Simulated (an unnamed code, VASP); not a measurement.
# Cross-check of GaAs between VASP and the unnamed code, part 2 of 2

Wanted: the spread between two codes on one cell, functional and k mesh.

VASP 6.6.1 and the unnamed code.

So far: The starting structure; the unnamed code: relaxation of cell and atoms, PBEsol; VASP: relaxation of cell and atoms, PBEsol.

**4. Side by side**

Known differences besides the PAW data sets themselves: both relaxations stop at a tolerance, which leaves soft axes loose, and VASP keeps its plane-wave basis; the data sets hold 28 valence electrons in the unnamed code (default PAW (the set named soft_2) files) and 18 in VASP; the cutoff is 420 eV in the unnamed code and 450 eV in VASP; the unnamed code makes its cores anew for this functional, VASP keeps those of its PBE data sets; VASP leaves aspherical gradient terms in its spheres out (LASPH is not set), the unnamed code keeps them; the unnamed code adds a Pulay correction to the stress that steers its cell, VASP none. Total energies have different zeros and are not compared.

Both answers:

| quantity | unnamed code | VASP | difference |
| --- | --- | --- | --- |
| volume (Å³) | 45.28 | 45.36 | -0.16 % |
| edge a after relaxation, in the typed setting (Å) | 4.001 | 4.003 | -0.05 % |

The walks stopped with 0.04 GPa left in the unnamed code and 0.01 GPa in VASP; each walk ends within a tolerance, so the volume difference is uncertain by about these residues over the bulk modulus, most in soft cells.

**5. The unnamed code: zone-centre phonons, r2SCAN**

Second derivatives magnify differences that forces hide, and they need a tight electronic threshold. The cell compared in this pair holds 45.51 Å³, against 45.18 Å³ for the pair before.

File input.yaml:

```yaml
crystal:
  lattice:
    - [0.0, 2.8337141344, 2.8337141344]
    - [2.8337141344, 0.0, 2.8337141344]
    - [2.8337141344, 2.8337141344, 0.0]
  atoms:
    - { symbol: As, position: [0.75, 0.75, 0.75] }
    - { symbol: Ga, position: [0.0, 0.0, 0.0] }
hamiltonian:
  xc: r2scan
  pseudopotentials: { kind: paw }
kpoints:
  mp_grid: { grid: [10, 10, 10] }
scf:
  occupations: { method: gaussian, width: 0.03 }
phonons:
  method: dfpt
  qpoints: [[0, 0, 0]]
```

Command:

```console
> dft run input.yaml --threads 4 --pin off --max-ram 9216MiB --backend cpu --events-out ev --progress --plain --runs-dir out
```

Numbers of over 12 decimals in the logs are rounded to 6 here.

What it wrote:

```text
[...]
Crystal: 2 atoms, lattice volume = 45.509 Å³
Basis set: ecut = 500 eV, 1139 PW (Γ), exchange–correlation on 150×150×150 points (125 copies of the dense FFT grid, shifted against one another)
Bands: 18, of which v1, the nominal top of the filled ones, is band 14 counted from 1 (13 counted from 0)
Symmetry: 24 space group operations
k-points: 171 of 1000 (irreducible under 4 space group operations, time reversal used)
[...]
ASR residual per site (eV/Å²): 7.38e-6 4.08e-5
  Γ frequencies (cm⁻¹): 0.00 0.00 0.00 265.03 265.03 265.03
  non-analytic LO–TO correction: not included (Born effective charges unavailable; polar crystals: no LO–TO splitting at Γ)
--- Phonons (arbitrary-q DFPT): 1 explicit q-point ---
  q = [0, 0, 0] (of the zone-centre solve; hermiticity 5.11e-6, symmetrization 1.10e-12): -0.00 -0.00 0.00 265.03 265.03 265.03
  sum rule: each row above includes the acoustic sum rule's correction from the zone centre's row sums; it moved no ω² by more than (0.40 cm⁻¹)²
[key lines of the parts left out:]
SCF converged after 9 iterations
Free energy (F): -8655.757312 eV
Fermi energy:    8.316966 eV
```

Run time: 28 s. Hardware: 4 threads of Arm Neoverse V2, shared host; peak memory 1.4 GiB; 1.8 min of CPU time.

**6. VASP: zone-centre phonons, r2SCAN**

The same cell, functional, mesh and smearing now go to VASP, with its own data sets and cutoff.

File INCAR:

```
SYSTEM = GaAs
PREC = Accurate
ENCUT = 450
EDIFF = 1E-08
NELM = 100
ISMEAR = 0
SIGMA = 0.03
LREAL = .FALSE.
ALGO = Normal
METAGGA = R2SCAN
LASPH = .TRUE.
NBANDS = 15
LORBIT = 11
LWAVE = .FALSE.
LCHARG = .FALSE.
KPAR = 4
IBRION = 6
NFREE = 2
POTIM = 0.015
NSW = 1
ISIF = 2
```

File POSCAR:

```
GaAs
1.0
    0.0000000000      2.8337141344      2.8337141344
    2.8337141344      0.0000000000      2.8337141344
    2.8337141344      2.8337141344      0.0000000000
As Ga
1 1
Direct
    0.7500000000      0.7500000000      0.7500000000
    0.0000000000      0.0000000000      0.0000000000
```

File KPOINTS:

```
Automatic mesh
0
Gamma
10 10 10
0 0 0
```

Potentials, in the order of the species: As and Ga_d (PBE family, release 64).

Command:

```console
> mpirun -np 4 vasp_std
```

What it wrote:

```text
[banner, memory and clock lines left out]
running    4 mpi-ranks, on    1 nodes
[...]
[... a notice as in an earlier step ...]

 LDA part: xc-table for (None), standard interpolation
 POSCAR, INCAR and KPOINTS ok, starting setup
[...]
entering main loop
       N       E                     dE             d eps       ncg     rms          rms(c)
DAV:   1     0.612046527895E+02    0.61205E+02   -0.86926E+03  1433   0.158E+03
DAV:   2    -0.228381809305E+02   -0.84043E+02   -0.80767E+02  1550   0.305E+02
DAV:   3    -0.290450725723E+02   -0.62069E+01   -0.61840E+01  1683   0.692E+01
DAV:   4    -0.291363847583E+02   -0.91312E-01   -0.91296E-01  1728   0.925E+00
[...]
DAV:  14    -0.270555728690E+02   -0.33001E-06   -0.93179E-09  1321   0.159E-03    0.806E-05
DAV:  15    -0.270555728049E+02    0.64130E-07   -0.70201E-10  1013   0.331E-04    0.384E-05
DAV:  16    -0.270555727956E+02    0.92896E-08   -0.21552E-10   964   0.213E-04
   1 F= -.27055573E+02 E0= -.27055573E+02  d E =-.978997E-22
[... from here on, the cycles between the ionic steps are left out ...]
   2 F= -.27054512E+02 E0= -.27054512E+02  d E =-.121814E-13
   3 F= -.27054509E+02 E0= -.27054509E+02  d E =-.483234E-15
   4 F= -.27054404E+02 E0= -.27054404E+02  d E =-.535993E-15
   5 F= -.27054406E+02 E0= -.27054406E+02  d E =-.583592E-14
 Finite differences progress:
  Degree of freedom:   2/  2
  Displacement:        2/  2
  Total:               4/  4
```

From OUTCAR (step 6):

```text
  Total       -0.0034447      0.0044697      0.0044697      0.0000000      0.1005604      0.0000000
  in kB       -0.1212746      0.1573574      0.1573574      0.0000000      3.5402936      0.0000000
  external PRESSURE =       0.0644801 kB  Pullay stress =       0.0000000 kB

 POSITION                                       TOTAL-FORCE (eV/Angst)
 -----------------------------------------------------------------------------------
      4.25057      4.25057      4.25057        -0.147185     -0.000000     -0.000000
     -0.01500      0.00000      0.00000         0.147185      0.000000      0.000000
 -----------------------------------------------------------------------------------
    total drift:                                0.013699      0.000011      0.000013

  FREE ENERGIE OF THE ION-ELECTRON SYSTEM (eV)
  ---------------------------------------------------
  free  energy   TOTEN  =       -27.0544058802 eV

  energy  without entropy=      -27.0544058802  energy(sigma->0) =      -27.05440588

[... 1 part as in an earlier step ...]

[... 2 further parts left out ...]
[key lines of the parts left out:]
E-fermi :   3.7965
```

**7. Side by side**

What differs besides the data sets and the points named for the pairs above, as far as they apply: VASP keeps PBE cores, the unnamed code makes them for the functional; the cutoff is 500 eV in the unnamed code and 450 eV in VASP; VASP uses finite displacements, the unnamed code perturbation theory. Total energies have different zeros and are not compared.

Compared:

| quantity | unnamed code | VASP | difference |
| --- | --- | --- | --- |
| mode 4 to 6 (cm⁻¹) | 265.0 | 269.0 | -1.47 % |

**8. What came out**

```json
{"difference in volume (relaxation of cell and atoms, PBEsol)": "-0.16 %", "difference in mode 4 to 6 (zone-centre phonons, r2SCAN)": "-1.5 %"}
```

The difference in mode 4 to 6 is -1.5 % (zone-centre phonons, r2SCAN), within the 3 % picked in this series as the mark of a large difference. Differences of this kind measure data sets and numerical settings, not the functional's error against experiment.

[Lines on the potential files, build, host, timing and source positions are cut from VASP's logs without a mark.]

[Logs are printed without paths, hosts, clocks, repeated set-up lines and the standing remarks that a program may print on its own settings, such as how far it seeks lower states.]

[Hosts, paths, dates, database ids (printed as entryN), source tags and the programs' standing remarks are cut or masked in the printed files.]
